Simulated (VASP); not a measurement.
# CdPt (P4/mmm) in VASP: further runs

The runs below take CdPt through single point, with r2SCAN.

All numbers are computed with VASP 6.6.1; they aren't measurements. Logs are shortened: lines on timing, memory, paths and dates and some standing lists are left out, and cuts for length are marked.

## 1. The cell of the first run

The structure is tetragonal, space group P4/mmm (No. 123). The conventional cell has a = 2.965 Å, b = 2.965 Å, c = 3.820 Å, α = 90.00°, β = 90.00°, γ = 90.00°. Within 3.9 Å of Cd (site symmetry 4/mmm) lie 8 Pt at 2.84 Å and 6 Cd at 2.97 to 3.82 Å. Within 3.9 Å of Pt (site symmetry 4/mmm) lie 8 Cd at 2.84 Å and 6 Pt at 2.97 to 3.82 Å.

## 2. Single point, r2SCAN

Input file POSCAR:

```
CdPt
1.0
    2.9654187788      0.0000000000      0.0000000000
    0.0000000000      2.9654187788      0.0000000000
    0.0000000000      0.0000000000      3.8202397860
Cd Pt
1 1
Direct
    0.0000000000      0.0000000000      0.0000000000
    0.5000000000      0.5000000000      0.5000000000
```

Input file INCAR.step1:

```
ALGO = Normal ; EDIFF = 1E-5
ENCUT = 700 ; GGA = PE
GGA_COMPAT = False ; ISMEAR = -1
LASPH = True ; LCHARG = False
LREAL = False ; LWAVE = True
NBANDS = 26 ; NELM = 120
PREC = Accurate ; SIGMA = 0.1
```

Input file INCAR.step2:

```
ALGO = Normal ; EDIFF = 1E-6
ENCUT = 700 ; GGA_COMPAT = False
ISIF = 2 ; ISMEAR = -1
ISTART = 1 ; LASPH = True
LCHARG = False ; LMIXTAU = True
LREAL = False ; LWAVE = False
METAGGA = R2SCAN ; NBANDS = 26
NELM = 120 ; PREC = Accurate
SIGMA = 0.1
```

Input file KPOINTS:

```
k-points
0
Gamma
  8 8 6
```

Potentials or basis: VASP PAW PBE potentials, release 64 (Cd_sv_GW, Pt_sv_GW).

Command:

```
> cat potpaw_PBE.64/Cd_sv_GW/POTCAR potpaw_PBE.64/Pt_sv_GW/POTCAR > POTCAR
> cp INCAR.step1 INCAR
> mpirun -np 1 vasp_std > vasp.out
> cp INCAR.step2 INCAR
> mpirun -np 1 vasp_std > vasp.out
```

OUTCAR:

```text
EDIFF = 1E-6
   ENCUT = 700
   ISIF = 2
   ISMEAR = -1
   ISTART = 1
   LASPH = True
   LREAL = False
   METAGGA = R2SCAN
   NELM = 120
   PREC = Accurate

 ion  position               nearest neighbor table
   1  0.000  0.000  0.000-   2 2.84   2 2.84   2 2.84   2 2.84   2 2.84   2 2.84   2 2.84   2 2.84

   2  0.500  0.500  0.500-   1 2.84   1 2.84   1 2.84   1 2.84   1 2.84   1 2.84   1 2.84   1 2.84

  LATTYP: Found a simple tetragonal cell.
 ALAT       =     2.9654187788
 C/A-ratio  =     1.2882631665

  Lattice vectors:

 A1 = (   2.9654187788,   0.0000000000,   0.0000000000)
 A2 = (   0.0000000000,   2.9654187788,   0.0000000000)
 A3 = (   0.0000000000,   0.0000000000,   3.8202397860)

Analysis of symmetry for initial positions (statically):
=====================================================================
 Subroutine PRICEL returns:
 Original cell was already a primitive cell.

 Routine SETGRP: Setting up the symmetry group for a
 simple tetragonal supercell.

 Subroutine GETGRP returns: Found 16 space group operations
 (whereof 16 operations were pure point group operations)
 out of a pool of 16 trial point group operations.

The static configuration has the point symmetry D_4h.

Analysis of symmetry for dynamics (positions and initial velocities):
=====================================================================
 Subroutine PRICEL returns:
 Original cell was already a primitive cell.

 Routine SETGRP: Setting up the symmetry group for a
 simple tetragonal supercell.

 Subroutine GETGRP returns: Found 16 space group operations
 (whereof 16 operations were pure point group operations)
 out of a pool of 16 trial point group operations.

The dynamic configuration has the point symmetry D_4h.

 Subroutine INISYM returns: Found 16 space group operations
 (whereof 16 operations are pure point group operations),
 and found     1 'primitive' translations

----------------------------------------------------------------------------------------

                                     Primitive cell

  volume of cell :      33.5941

  direct lattice vectors                    reciprocal lattice vectors
     2.965418779  0.000000000  0.000000000     0.337220499  0.000000000  0.000000000
     0.000000000  2.965418779  0.000000000     0.000000000  0.337220499  0.000000000
     0.000000000  0.000000000  3.820239786     0.000000000  0.000000000  0.261763673

  length of vectors
     2.965418779  2.965418779  3.820239786     0.337220499  0.337220499  0.261763673

  position of ions in fractional coordinates (direct lattice)
     0.000000000  0.000000000  0.000000000
     0.500000000  0.500000000  0.500000000

  ion indices of the primitive-cell ions
   primitive index   ion index
                 1           1
                 2           2

----------------------------------------------------------------------------------------

 KPOINTS: k-points

Automatic generation of k-mesh.
 Grid dimensions read from file:
 generate k-points for:    8    8    6

 Generating k-lattice:

  Cartesian coordinates                     Fractional coordinates (reciprocal lattice)
     0.042152562  0.000000000  0.000000000     0.125000000  0.000000000  0.000000000
     0.000000000  0.042152562  0.000000000     0.000000000  0.125000000  0.000000000
     0.000000000  0.000000000  0.043627279     0.000000000  0.000000000  0.166666667

  Length of vectors
     0.042152562  0.042152562  0.043627279

  Shift w.r.t. Gamma in fractional coordinates (k-lattice)
     0.000000000  0.000000000  0.000000000

 Subroutine IBZKPT returns following result:
 ===========================================

 Found     60 irreducible k-points:

 Following reciprocal coordinates:
            Coordinates               Weight
  0.000000  0.000000  0.000000      1.000000
  0.125000  0.000000  0.000000      4.000000
  0.250000  0.000000  0.000000      4.000000
  0.375000  0.000000  0.000000      4.000000
  0.500000  0.000000  0.000000      2.000000
  0.125000  0.125000  0.000000      4.000000
[... 16 lines left out ...]
  0.375000  0.125000  0.166667     16.000000
  0.500000  0.125000  0.166667      8.000000
 [... further k-points ...]
   k-points           NKPTS =     60   k-points in BZ     NKDIM =     60   number of bands    NBANDS=     26
   number of dos      NEDOS =    301   number of ions     NIONS =      2
   total plane-waves  NPLWV =  28224
   dimension x,y,z NGX =    28 NGY =   28 NGZ =   36
   dimension x,y,z NGXF=    56 NGYF=   56 NGZF=   72
   ions per type =               1   1
   NGX,Y,Z   is equivalent  to a cutoff of  15.70, 15.70, 15.67 a.u.
   NGXF,Y,Z  is equivalent  to a cutoff of  31.39, 31.39, 31.33 a.u.
 SYSTEM =  unknown system
   PREC   = accura    normal or accurate (medium, high low for compatibility)
   ISTART =      1    job   : 0-new  1-cont  2-samecut
   ICHARG =      0    charge: 1-file 2-atom 10-const
   ISPIN  =      1    spin polarized calculation?
   LNONCOLLINEAR =      F non collinear calculations
   LSORBIT =      F    spin-orbit coupling
   LASPH  =      T    aspherical Exc in radial PAW
   ENCUT  =  700.0 eV  51.45 Ry    7.17 a.u.   6.40  6.40  8.24*2*pi/ulx,y,z
   NELM   =    120;   NELMIN=  2; NELMDL=  0     # of ELM steps
   EDIFF  = 0.1E-05   stopping-criterion for ELM
   LREAL  =      F    real-space projection
[... 7 lines left out ...]
   TEBEG  =    0.0;   TEEND  =   0.0 temperature during run
   PSTRESS=    0.0 pullay stress
   NELECT =      38.0000    total number of electrons
   NUPDOWN=      -1.0000    fix difference up-down
   EMIN   =  10.00;   EMAX   =-10.00  energy-range for DOS
   EFERMI =   0.00;   METHOD = LEGACY
   ISMEAR =    -1;   SIGMA  =   0.10  broadening in eV -4-tet -1-fermi 0-gaus
   EFERMI_NEDOS =   21; number of points for ismear=-14 and -15
   IALGO  =     38    algorithm
   IMIX   =      4    mixing-type and parameters
     AMIX     =   0.40;   BMIX     =  1.00
     AMIX_MAG =   1.60;   BMIX_MAG =  1.00
  volume/ion in A,a.u.               =      16.80       113.35
  Fermi-wavevector in a.u.,A,eV,Ry     =   1.705749  3.223398 39.587236  2.909580
  Thomas-Fermi vector in A             =   2.784912
   LORBIT       =      0    0 simple, 1 ext, 2 COOP (PROOUT), +10 PAW based schemes
   METAGGA = R2SCAN    functional components
   LHFCALC =     F    Hartree Fock is set to
   AEXX    =    0.0000 exact exchange contribution
   IVDW    =     0    specifies the selected vdW correction
   LEPSILON=     F    determine dielectric tensor
   LRPA    =     F    only Hartree local field effects (RPA)
 non-spin polarized calculation
  energy-cutoff  :      700.00
  volume of cell :       33.59
 maximum number of plane-waves:      1432
 NGX is ok and might be reduce to    28
   NGX = 13   NGY = 13   NGZ = 17

 number of electron      37.9999992 magnetization

 Free energy of the ion-electron system (eV)
  ---------------------------------------------------
  ext. energy  EPLUGINS =         0.00000000
  ---------------------------------------------------
  free energy    TOTEN  =       -72.35800405 eV

  energy without entropy =      -72.34091784  energy(sigma->0) =      -72.34946094

 E-fermi :   8.6818     XC(G=0): -14.0252

 val. band max:        8.6440754796   @ k =   0.5000   0.1250   0.5000
 cond. band min:       8.7020111061   @ k =   0.3750   0.2500   0.5000
 fundamental gap:      0.0579356265
 Fermi energy:         8.6817939452

 k-point     1 :       0.0000    0.0000    0.0000
  band No.  band energies     occupation
      1     -96.8249      2.00000
      2     -91.4355      2.00000
      3     -56.9718      2.00000
      4     -56.9718      2.00000
      5     -56.9294      2.00000
      6     -45.0759      2.00000
[... 18 lines left out ...]
     25      24.9947      0.00000
     26      25.2512      0.00000

 k-point     2 :       0.1250    0.0000    0.0000
  band No.  band energies     occupation
      1     -96.8245      2.00000
      2     -91.4349      2.00000
      3     -56.9776      2.00000
      4     -56.9713      2.00000
      5     -56.9289      2.00000
      6     -45.0744      2.00000
[... 18 lines left out ...]
     25      24.5854      0.00000
     26      26.6549      0.00000

 k-point     3 :       0.2500    0.0000    0.0000
  band No.  band energies     occupation
      1     -96.8237      2.00000
      2     -91.4332      2.00000
      3     -56.9915      2.00000
      4     -56.9702      2.00000
      5     -56.9276      2.00000
      6     -45.0707      2.00000
[... 18 lines left out ...]
     25      24.1791      0.00000
     26      25.7754      0.00000

 k-point     4 :       0.3750    0.0000    0.0000
  band No.  band energies     occupation
      1     -96.8228      2.00000
      2     -91.4316      2.00000
      3     -57.0055      2.00000
      4     -56.9691      2.00000
      5     -56.9262      2.00000
      6     -45.1058      2.00000
[... 18 lines left out ...]
     25      22.4629      0.00000
     26      24.9377      0.00000

 k-point     5 :       0.5000    0.0000    0.0000
  band No.  band energies     occupation
      1     -96.8225      2.00000
      2     -91.4309      2.00000
      3     -57.0113      2.00000
      4     -56.9687      2.00000
      5     -56.9257      2.00000
      6     -45.1248      2.00000
[... 18 lines left out ...]
     25      24.3446      0.00000
     26      25.0590      0.00000

 k-point     6 :       0.1250    0.1250    0.0000
  band No.  band energies     occupation
      1     -96.8242      2.00000
      2     -91.4342      2.00000
      3     -56.9771      2.00000
      4     -56.9771      2.00000
      5     -56.9283      2.00000
      6     -45.0728      2.00000
[... 427 lines left out ...]
 k-point    21 :       0.1250    0.1250    0.1667
  band No.  band energies     occupation
      1     -96.8242      2.00000
      2     -91.4341      2.00000
      3     -56.9771      2.00000
      4     -56.9770      2.00000
      5     -56.9286      2.00000
      6     -45.0743      2.00000
[... 18 lines left out ...]
     25      24.2619      0.00000
     26      26.8419      0.00000

 k-point    22 :       0.2500    0.1250    0.1667
  band No.  band energies     occupation
      1     -96.8233      2.00000
      2     -91.4325      2.00000
      3     -56.9911      2.00000
      4     -56.9760      2.00000
      5     -56.9273      2.00000
      6     -45.0704      2.00000
[... 18 lines left out ...]
     25      24.7356      0.00000
     26      26.2915      0.00000

 k-point    23 :       0.3750    0.1250    0.1667
  band No.  band energies     occupation
      1     -96.8225      2.00000
      2     -91.4309      2.00000
      3     -57.0051      2.00000
      4     -56.9749      2.00000
      5     -56.9261      2.00000
      6     -45.1036      2.00000
[... 18 lines left out ...]
     25      23.9614      0.00000
     26      24.8878      0.00000

 k-point    24 :       0.5000    0.1250    0.1667
  band No.  band energies     occupation
      1     -96.8222      2.00000
      2     -91.4302      2.00000
      3     -57.0109      2.00000
      4     -56.9744      2.00000
      5     -56.9256      2.00000
      6     -45.1225      2.00000
[... 18 lines left out ...]
     25      22.6456      0.00000
     26      23.4665      0.00000

 [... further k-points ...]

------------------------ aborting loop because EDIFF is reached ----------------------------------------

  FORCE on cell =-STRESS in cart. coord.  units (eV):
  Direction    XX          YY          ZZ          XY          YZ          ZX
  --------------------------------------------------------------------------------------
  -------------------------------------------------------------------------------------
  Total        0.3806719      0.3806719      0.4747228      0.0000000      0.0000000      0.0000000
  in kB       18.1551018     18.1551018     22.6406022      0.0000000      0.0000000      0.0000000
  external PRESSURE =      19.6502686 kB  Pullay stress =       0.0000000 kB

 VOLUME and BASIS-vectors are now :
 -----------------------------------------------------------------------------
  energy-cutoff  :      700.00
  volume of cell :       33.59
      direct lattice vectors                 reciprocal lattice vectors
     2.965418779  0.000000000  0.000000000     0.337220499  0.000000000  0.000000000
     0.000000000  2.965418779  0.000000000     0.000000000  0.337220499  0.000000000
     0.000000000  0.000000000  3.820239786     0.000000000  0.000000000  0.261763673

 POSITION                                       TOTAL-FORCE (eV/Angst)
 -----------------------------------------------------------------------------------
      0.00000      0.00000      0.00000         0.000000      0.000000      0.000000
      1.48271      1.48271      1.91012         0.000000      0.000000      0.000000
 -----------------------------------------------------------------------------------
    total drift:                               -0.000000      0.000000      0.000000

  FREE ENERGIE OF THE ION-ELECTRON SYSTEM (eV)
  ---------------------------------------------------
  free  energy   TOTEN  =       -72.3580040486 eV

  energy  without entropy=      -72.3409178385  energy(sigma->0) =      -72.34946094
```

Run time: 2.4 min. Hardware: 1 thread of Intel Xeon 6975P-C (Granite Rapids), shared host; peak memory 0.26 GiB.

Results:

```yaml
Free_energy: -72.3580 eV
Pressure: 2.0 GPa
Band_gap_on_the_k_mesh: zero (bands 19 and 20 overlap by 5.99 eV)
```

Levels at points of the mesh, in eV from the Fermi level:
```csv
k point,band 17,band 18,band 19,band 20,band 21,band 22
"(0.00, 0.00, 0.00)",-1.56,-1.56,-1.07,1.92,7.94,9.02
"(0.50, 0.00, 0.00)",-3.33,-2.52,-1.80,0.94,9.36,9.38
"(0.50, 0.50, 0.00)",-2.23,0.02,0.13,0.13,4.96,6.36
"(0.00, 0.00, 0.50)",-2.46,-2.31,-2.31,-1.16,14.15,14.27
"(0.50, 0.00, 0.50)",-1.61,-1.55,-1.47,-0.96,2.74,4.18
"(0.50, 0.50, 0.50)",-1.76,0.03,4.36,5.35,5.35,5.63
```

Caveat: the PAW data sets were made with another functional, which shifts forces and pressure a little; spin-orbit coupling is left out, which moves the levels of the heavy elements.

## 3. Single point, r2SCAN

This run uses another cell than the first one, of 17.83 Å³/atom.

Input file POSCAR:

```
CdPt
1.0
    3.0247428211      0.0000000000      0.0000000000
    0.0000000000      3.0247428211      0.0000000000
    0.0000000000      0.0000000000      3.8966647645
Cd Pt
1 1
Direct
    0.0000000000      0.0000000000      0.0000000000
    0.5000000000      0.5000000000      0.5000000000
```

Input file INCAR.step1:

```
SYSTEM = CdPt
  PREC = Accurate
  ENCUT = 700
  ISMEAR = -1
  SIGMA = 0.1
  LREAL = .FALSE.
  LASPH = .TRUE.
  NELM = 120
  NBANDS = 26
  GGA = PE
  ALGO = Normal
  EDIFF = 1E-5
  LWAVE = .TRUE.
  LCHARG = .FALSE.
  GGA_COMPAT = .FALSE.
```

Input file INCAR.step2:

```
SYSTEM = CdPt
  PREC = Accurate
  ENCUT = 700
  EDIFF = 1E-6
  ISMEAR = -1
  SIGMA = 0.1
  LREAL = .FALSE.
  LASPH = .TRUE.
  NELM = 120
  ALGO = Normal
  ISIF = 2
  LWAVE = .FALSE.
  LCHARG = .FALSE.
  METAGGA = R2SCAN
  LMIXTAU = .TRUE.
  NBANDS = 26
  ISTART = 1
  GGA_COMPAT = .FALSE.
```

Input file KPOINTS:

```
regular mesh
0
G
  8 8 6
  0 0 0
```

Potentials or basis: VASP PAW PBE potentials, release 64 (Cd_sv_GW, Pt_sv_GW).

Command:

```
> cat potpaw_PBE.64/Cd_sv_GW/POTCAR potpaw_PBE.64/Pt_sv_GW/POTCAR > POTCAR
> cp INCAR.step1 INCAR
> mpirun -np 1 vasp_std > vasp.out
> cp INCAR.step2 INCAR
> mpirun -np 1 vasp_std > vasp.out
```

Wall time 2.9 min (1 thread of Intel Xeon 6975P-C (Granite Rapids), shared host); peak memory 0.25 GiB.

The run converged. Its results:

```yaml
Free_energy: -72.3273 eV
Pressure: -6.6 GPa
Band_gap_on_the_k_mesh: zero (bands 19 and 20 overlap by 5.59 eV)
```

Stress tensor (GPa, compression positive):
```
-6.62  0.00  0.00
 0.00 -6.62  0.00
 0.00  0.00 -6.51
```

Levels at points of the mesh, in eV from the Fermi level:
| k point | band 16 | band 17 | band 18 | band 19 | band 20 | band 21 | band 22 | band 23 |
| --- | --- | --- | --- | --- | --- | --- | --- | --- |
| (0.00, 0.00, 0.00) | -3.49 | -1.49 | -1.49 | -1.02 | 1.97 | 7.35 | 8.80 | 8.80 |
| (0.50, 0.00, 0.00) | -3.66 | -3.20 | -2.32 | -1.66 | 0.84 | 8.98 | 9.07 | 10.10 |
| (0.50, 0.50, 0.00) | -2.29 | -2.14 | -0.02 | 0.27 | 0.27 | 4.56 | 5.83 | 9.83 |
| (0.00, 0.00, 0.50) | -4.18 | -2.27 | -2.13 | -2.13 | -1.09 | 13.72 | 13.72 | 13.79 |
| (0.50, 0.00, 0.50) | -1.89 | -1.48 | -1.42 | -1.37 | -0.74 | 2.46 | 3.80 | 14.07 |
| (0.50, 0.50, 0.50) | -4.20 | -1.64 | -0.01 | 4.05 | 5.18 | 5.18 | 5.23 | 6.08 |

Caveat: the cell stands under tension; the PAW data sets were made with another functional, which shifts forces and pressure a little; spin-orbit coupling is left out, which moves the levels of the heavy elements.

(Part 1 of 2 ends here.)

The gap in the log of VASP goes by the Fermi energy; the results here count the filled bands.